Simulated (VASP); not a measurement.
## DyZn: equation of state with PBE

DyZn:

```
Dy Zn
1.0
     3.54501    0.00000    0.00000
     0.00000    3.54501    0.00000
     0.00000    0.00000    3.54501
Dy Zn
1 1
Direct
  0.00000 0.00000 0.00000
  0.50000 0.50000 0.50000
```

The cell comes from a database or a generator and needn't be the stable form of this composition.

```yaml
Program: VASP 6.6.1
Task: equation of state
Functional: PBE
Potentials_or_basis: VASP PAW PBE potentials, release 64 (Dy, Zn)
Cutoff: 520 eV
k_mesh: 8 × 8 × 8
Occupations: fermi-dirac, width 0.05 eV
Spin: collinear spin, ferromagnetic start
Starting_moments: "[5.0, 0.0] μB"
Further_INCAR_settings: ALGO = Normal; EDIFF = 1e-07; NBANDS = 27
```

```
Equilibrium volume : 23.63 Å³/atom (rough: see the caveat)
Bulk modulus       : 47 GPa (rough)
```

Energy against volume, from the lowest point:
```
volume (Å³/atom)  energy (meV/atom)
          20.939              54.33
          21.384              36.53
          21.830              22.68
          22.275              12.41
          22.721               5.40
          23.166               1.34
          23.612               0.00
```

All runs of the series together: 17 min on 1 thread of Intel(R) Xeon(R) Platinum 8488C (Sapphire Rapids) (shared host).

Caveat: the magnetic or orbital state may not be the lowest; the minimum lies near or beyond the end of the volumes run; without U or exact exchange the f levels are misplaced, which can shift volumes. The state reached can hang on the start; a lower one may exist.
